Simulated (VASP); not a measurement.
# Hf2SnC (P6_3/mmc) in VASP: further runs

Runs on Hf2SnC. Level: PBEsol. Tasks: single point.

Program: VASP 6.6.1. These are calculated values, not measurements. Logs are shortened: lines on timing, memory, paths and dates and some standing lists are left out, and cuts for length are marked.

### 1 The cell of the first run

It takes space group P6_3/mmc (No. 194, hexagonal). The conventional cell has a = 3.415 Å, b = 3.415 Å, c = 14.775 Å, α = 90.00°, β = 90.00°, γ = 120.00°. Hf (site symmetry 3m) has 3 C at 2.31 Å and 3 Hf at 3.12 Å and 3 Sn at 3.17 Å within 3.2 Å. Sn (site symmetry -6m2) has 6 Hf at 3.17 Å and 6 Sn at 3.42 Å and 6 C at 4.19 Å within 4.2 Å. C (site symmetry -3m) has 6 Hf at 2.31 Å within 3.1 Å.

### 2 Single point, PBEsol (18.66 Å³/atom)

Contents of INCAR:

```
PREC = Accurate ; ENCUT = 520
EDIFF = 1E-6 ; ISMEAR = 0
SIGMA = 0.1 ; LREAL = False
LASPH = True ; NELM = 80
ALGO = Normal ; ISIF = 2
LWAVE = False ; LCHARG = False
GGA = PS ; NBANDS = 48
```

Contents of KPOINTS:

```
regular mesh
0
Gamma
  12 12 4
```

Contents of POSCAR:

```
Hf2SnC
1.0
    3.4151977730      0.0000000000      0.0000000000
   -1.7075988865      2.9576480303      0.0000000000
    0.0000000000      0.0000000000     14.7751349694
Hf Sn C
4 2 2
Direct
    0.3333333333      0.6666666667      0.0819717114
    0.6666666667      0.3333333333      0.5819717114
    0.6666666667      0.3333333333      0.9180282886
    0.3333333333      0.6666666667      0.4180282886
    0.3333333333      0.6666666667      0.7500000000
    0.6666666667      0.3333333333      0.2500000000
    0.0000000000      0.0000000000      0.0000000000
    0.0000000000      0.0000000000      0.5000000000
```

Potentials or basis: VASP PAW PBE potentials, release 64 (Hf_pv, Sn_d, C).

Started as:

```console
cat potpaw_PBE.64/Hf_pv/POTCAR potpaw_PBE.64/Sn_d/POTCAR potpaw_PBE.64/C/POTCAR > POTCAR
mpirun -np 1 vasp_std > vasp.out
```

OUTCAR:

```text
PREC = Accurate
   ENCUT = 520
   EDIFF = 1E-6
   ISMEAR = 0
   LREAL = False
   LASPH = True
   NELM = 80
   ISIF = 2
   GGA = PS

 ion  position               nearest neighbor table
   1  0.333  0.667  0.082-   7 2.31   7 2.31   7 2.31   3 3.12   3 3.12   3 3.12   6 3.17   6 3.17
                             6 3.17
   2  0.667  0.333  0.582-   8 2.31   8 2.31   8 2.31   4 3.12   4 3.12   4 3.12   5 3.17   5 3.17
                             5 3.17
   3  0.667  0.333  0.918-   7 2.31   7 2.31   7 2.31   1 3.12   1 3.12   1 3.12   5 3.17   5 3.17
                             5 3.17
   4  0.333  0.667  0.418-   8 2.31   8 2.31   8 2.31   2 3.12   2 3.12   2 3.12   6 3.17   6 3.17
                             6 3.17
   5  0.333  0.667  0.750-   2 3.17   3 3.17   2 3.17   3 3.17   2 3.17   3 3.17
   6  0.667  0.333  0.250-   1 3.17   4 3.17   1 3.17   4 3.17   1 3.17   4 3.17
   7  0.000  0.000  0.000-   1 2.31   3 2.31   1 2.31   3 2.31   3 2.31   1 2.31
   8  0.000  0.000  0.500-   2 2.31   4 2.31   4 2.31   2 2.31   2 2.31   4 2.31

  LATTYP: Found a hexagonal cell.
 ALAT       =     3.4151977730
 C/A-ratio  =     4.3262897060

  Lattice vectors:

 A1 = (   3.4151977730,   0.0000000000,   0.0000000000)
 A2 = (  -1.7075988865,   2.9576480303,   0.0000000000)
 A3 = (   0.0000000000,   0.0000000000,  14.7751349694)

Analysis of symmetry for initial positions (statically):
=====================================================================
 Subroutine PRICEL returns:
 Original cell was already a primitive cell.

 Routine SETGRP: Setting up the symmetry group for a
 hexagonal supercell.

 Subroutine GETGRP returns: Found 24 space group operations
 (whereof 12 operations were pure point group operations)
 out of a pool of 24 trial point group operations.

The static configuration has the point symmetry D_3d.
 The point group associated with its full space group is D_6h.

Analysis of symmetry for dynamics (positions and initial velocities):
=====================================================================
 Subroutine PRICEL returns:
 Original cell was already a primitive cell.

 Routine SETGRP: Setting up the symmetry group for a
 hexagonal supercell.

 Subroutine GETGRP returns: Found 24 space group operations
 (whereof 12 operations were pure point group operations)
 out of a pool of 24 trial point group operations.

The dynamic configuration has the point symmetry D_3d.
 The point group associated with its full space group is D_6h.

 Subroutine INISYM returns: Found 24 space group operations
 (whereof 12 operations are pure point group operations),
 and found     1 'primitive' translations

----------------------------------------------------------------------------------------

                                     Primitive cell

  volume of cell :     149.2429

  direct lattice vectors                    reciprocal lattice vectors
     3.415197773  0.000000000  0.000000000     0.292808811  0.169053246  0.000000000
    -1.707598887  2.957648030  0.000000000     0.000000000  0.338106492  0.000000000
     0.000000000  0.000000000 14.775134969     0.000000000  0.000000000  0.067681277

  length of vectors
     3.415197773  3.415197773 14.775134969     0.338106492  0.338106492  0.067681277

  position of ions in fractional coordinates (direct lattice)
     0.333333333  0.666666667  0.081971711
     0.666666667  0.333333333  0.581971711
     0.666666667  0.333333333  0.918028289
     0.333333333  0.666666667  0.418028289
     0.333333333  0.666666667  0.750000000
     0.666666667  0.333333333  0.250000000
     0.000000000  0.000000000  0.000000000
     0.000000000  0.000000000  0.500000000

  ion indices of the primitive-cell ions
   primitive index   ion index
                 1           1
                 2           2
                 3           3
                 4           4
                 5           5
                 6           6
                 7           7
                 8           8

----------------------------------------------------------------------------------------

 KPOINTS: regular mesh

Automatic generation of k-mesh.
 Grid dimensions read from file:
 generate k-points for:   12   12    4

 Generating k-lattice:

  Cartesian coordinates                     Fractional coordinates (reciprocal lattice)
     0.024400734  0.014087770  0.000000000     0.083333333  0.000000000  0.000000000
     0.000000000  0.028175541  0.000000000     0.000000000  0.083333333  0.000000000
     0.000000000  0.000000000  0.016920319     0.000000000  0.000000000  0.250000000

  Length of vectors
     0.028175541  0.028175541  0.016920319

  Shift w.r.t. Gamma in fractional coordinates (k-lattice)
     0.000000000  0.000000000  0.000000000

 Subroutine IBZKPT returns following result:
 ===========================================

 Found     57 irreducible k-points:

 Following reciprocal coordinates:
            Coordinates               Weight
  0.000000  0.000000  0.000000      1.000000
  0.083333  0.000000  0.000000      6.000000
  0.166667  0.000000  0.000000      6.000000
  0.250000  0.000000  0.000000      6.000000
  0.333333  0.000000  0.000000      6.000000
  0.416667  0.000000  0.000000      6.000000
[... 16 lines left out ...]
  0.250000  0.000000  0.250000     12.000000
  0.333333  0.000000  0.250000     12.000000
 [... further k-points ...]
   k-points           NKPTS =     57   k-points in BZ     NKDIM =     57   number of bands    NBANDS=     48
   number of dos      NEDOS =    301   number of ions     NIONS =      8
   total plane-waves  NPLWV =  87808
   dimension x,y,z NGX =    28 NGY =   28 NGZ =  112
   dimension x,y,z NGXF=    56 NGYF=   56 NGZF=  224
   ions per type =               4   2   2
   NGX,Y,Z   is equivalent  to a cutoff of  13.63, 13.63, 12.60 a.u.
   NGXF,Y,Z  is equivalent  to a cutoff of  27.26, 27.26, 25.20 a.u.
 SYSTEM =  unknown system
   PREC   = accura    normal or accurate (medium, high low for compatibility)
   ISTART =      0    job   : 0-new  1-cont  2-samecut
   ICHARG =      2    charge: 1-file 2-atom 10-const
   ISPIN  =      1    spin polarized calculation?
   LNONCOLLINEAR =      F non collinear calculations
   LSORBIT =      F    spin-orbit coupling
   LASPH  =      T    aspherical Exc in radial PAW
   ENCUT  =  520.0 eV  38.22 Ry    6.18 a.u.   6.35  6.35 27.47*2*pi/ulx,y,z
   NELM   =     80;   NELMIN=  2; NELMDL= -5     # of ELM steps
   EDIFF  = 0.1E-05   stopping-criterion for ELM
   LREAL  =      F    real-space projection
   EDIFFG = 0.1E-04   stopping-criterion for IOM
   NSW    =      0    number of steps for IOM
   IBRION =     -1    ionic relax: 0-MD 1-quasi-New 2-CG
   NFREE  =      0    steps in history (QN), initial steepest desc. (CG)
   ISIF   =      2    stress and relaxation
   ISYM   =      2    0-nonsym 1-usesym 2-fastsym
   POTIM  = 0.5000    time-step for ionic-motion
   TEBEG  =    0.0;   TEEND  =   0.0 temperature during run
   PSTRESS=    0.0 pullay stress
   NELECT =      76.0000    total number of electrons
   NUPDOWN=      -1.0000    fix difference up-down
   EMIN   =  10.00;   EMAX   =-10.00  energy-range for DOS
   EFERMI =   0.00;   METHOD = LEGACY
   ISMEAR =     0;   SIGMA  =   0.10  broadening in eV -4-tet -1-fermi 0-gaus
   EFERMI_NEDOS =   21; number of points for ismear=-14 and -15
   IALGO  =     38    algorithm
   IMIX   =      4    mixing-type and parameters
     AMIX     =   0.40;   BMIX     =  1.00
     AMIX_MAG =   1.60;   BMIX_MAG =  1.00
  volume/ion in A,a.u.               =      18.66       125.89
  Fermi-wavevector in a.u.,A,eV,Ry     =   1.307319  2.470474 23.253470  1.709082
  Thomas-Fermi vector in A             =   2.438061
   LORBIT       =      0    0 simple, 1 ext, 2 COOP (PROOUT), +10 PAW based schemes
   GGA     = PS    functional components
   LHFCALC =     F    Hartree Fock is set to
   AEXX    =    0.0000 exact exchange contribution
   IVDW    =     0    specifies the selected vdW correction
   LEPSILON=     F    determine dielectric tensor
   LRPA    =     F    only Hartree local field effects (RPA)
 non-spin polarized calculation
 Gauss-broadening in eV      SIGMA  =   0.10
  energy-cutoff  :      520.00
  volume of cell :      149.24
 maximum number of plane-waves:      4043
 NGX is ok and might be reduce to    28
   NGX = 13   NGY = 13   NGZ = 55

 number of electron      76.0000005 magnetization

 Free energy of the ion-electron system (eV)
  ---------------------------------------------------
  ext. energy  EPLUGINS =         0.00000000
  ---------------------------------------------------
  free energy    TOTEN  =       -76.10080262 eV

  energy without entropy =      -76.07721196  energy(sigma->0) =      -76.08900729

 E-fermi :   6.6409     XC(G=0): -11.4229

 val. band max:        6.6257333848   @ k =   0.2500   0.1667   0.2500
 cond. band min:       6.6471974488   @ k =   0.2500   0.2500   0.2500
 fundamental gap:      0.0214640639
 Fermi energy:         6.6409469501

 k-point     1 :       0.0000    0.0000    0.0000
  band No.  band energies     occupation
      1     -24.4768      2.00000
      2     -24.4738      2.00000
      3     -24.0250      2.00000
      4     -24.0214      2.00000
      5     -23.9915      2.00000
      6     -23.9915      2.00000
[... 40 lines left out ...]
     47      10.2193      0.00000
     48      10.2739      0.00000

 k-point     2 :       0.0833    0.0000    0.0000
  band No.  band energies     occupation
      1     -24.4700      2.00000
      2     -24.4672      2.00000
      3     -24.0560      2.00000
      4     -24.0537      2.00000
      5     -24.0004      2.00000
      6     -24.0004      2.00000
[... 40 lines left out ...]
     47      10.2357      0.00000
     48      10.3814      0.00000

 k-point     3 :       0.1667    0.0000    0.0000
  band No.  band energies     occupation
      1     -24.4520      2.00000
      2     -24.4498      2.00000
      3     -24.1262      2.00000
      4     -24.1244      2.00000
      5     -24.0234      2.00000
      6     -24.0233      2.00000
[... 1060 lines left out ...]
     47      10.0323      0.00000
     48      10.1833      0.00000

 k-point    24 :       0.3333    0.0000    0.2500
  band No.  band energies     occupation
      1     -24.4157      2.00000
      2     -24.4152      2.00000
      3     -24.3027      2.00000
      4     -24.3017      2.00000
      5     -24.0927      2.00000
      6     -24.0917      2.00000
[... 40 lines left out ...]
     47      10.0941      0.00000
     48      10.1755      0.00000

 [... further k-points ...]
[... 5 lines left out ...]
  --------------------------------------------------------------------------------------
  -------------------------------------------------------------------------------------
  Total      -11.0216707    -11.0216707    -10.9699617      0.0000000      0.0000000      0.0000000
  in kB     -118.3216472   -118.3216472   -117.7665323      0.0000000      0.0000000      0.0000000
  external PRESSURE =    -118.1366089 kB  Pullay stress =       0.0000000 kB

 VOLUME and BASIS-vectors are now :
 -----------------------------------------------------------------------------
  energy-cutoff  :      520.00
  volume of cell :      149.24
      direct lattice vectors                 reciprocal lattice vectors
     3.415197773  0.000000000  0.000000000     0.292808811  0.169053246  0.000000000
    -1.707598887  2.957648030  0.000000000     0.000000000  0.338106492  0.000000000
     0.000000000  0.000000000 14.775134969     0.000000000  0.000000000  0.067681277

 POSITION                                       TOTAL-FORCE (eV/Angst)
 -----------------------------------------------------------------------------------
     -0.00000      1.97177      1.21114        -0.000000      0.000000     -0.060668
      1.70760      0.98588      8.59871         0.000000     -0.000000     -0.060668
      1.70760      0.98588     13.56399         0.000000     -0.000000      0.060668
     -0.00000      1.97177      6.17642        -0.000000      0.000000      0.060668
     -0.00000      1.97177     11.08135         0.000000     -0.000000      0.000000
      1.70760      0.98588      3.69378        -0.000000      0.000000      0.000000
      0.00000      0.00000      0.00000        -0.000000     -0.000000      0.000000
      0.00000      0.00000      7.38757        -0.000000     -0.000000      0.000000
 -----------------------------------------------------------------------------------
    total drift:                               -0.000000      0.000000     -0.000000

  FREE ENERGIE OF THE ION-ELECTRON SYSTEM (eV)
  ---------------------------------------------------
  free  energy   TOTEN  =       -76.1008026154 eV

  energy  without entropy=      -76.0772119600  energy(sigma->0) =      -76.08900729
```

Run time: 17 min. Hardware: 1 thread of AMD EPYC 7R13, shared host; peak memory 0.48 GiB.

Results:

```
Free energy            : -76.1008 eV
Pressure               : -11.8 GPa
Largest force          : 0.061 eV/Å
Band gap on the k mesh : zero (bands 38 and 39 overlap by 1.51 eV)
```

Forces in eV/Å, atoms in the order of the input:
```
Hf   0.000  0.000 -0.061
Hf   0.000  0.000 -0.061
Hf   0.000  0.000  0.061
Hf   0.000  0.000  0.061
Sn   0.000  0.000  0.000
Sn   0.000  0.000  0.000
C    0.000  0.000  0.000
C    0.000  0.000  0.000
```

Caveat: the cell stands under tension; the PAW data sets were made with another functional, which shifts forces and pressure a little; spin-orbit coupling is left out, which moves the levels of the heavy elements.

(Part 1 of 2 ends here.)

The gap in the log of VASP goes by the Fermi energy; the results here count the filled bands.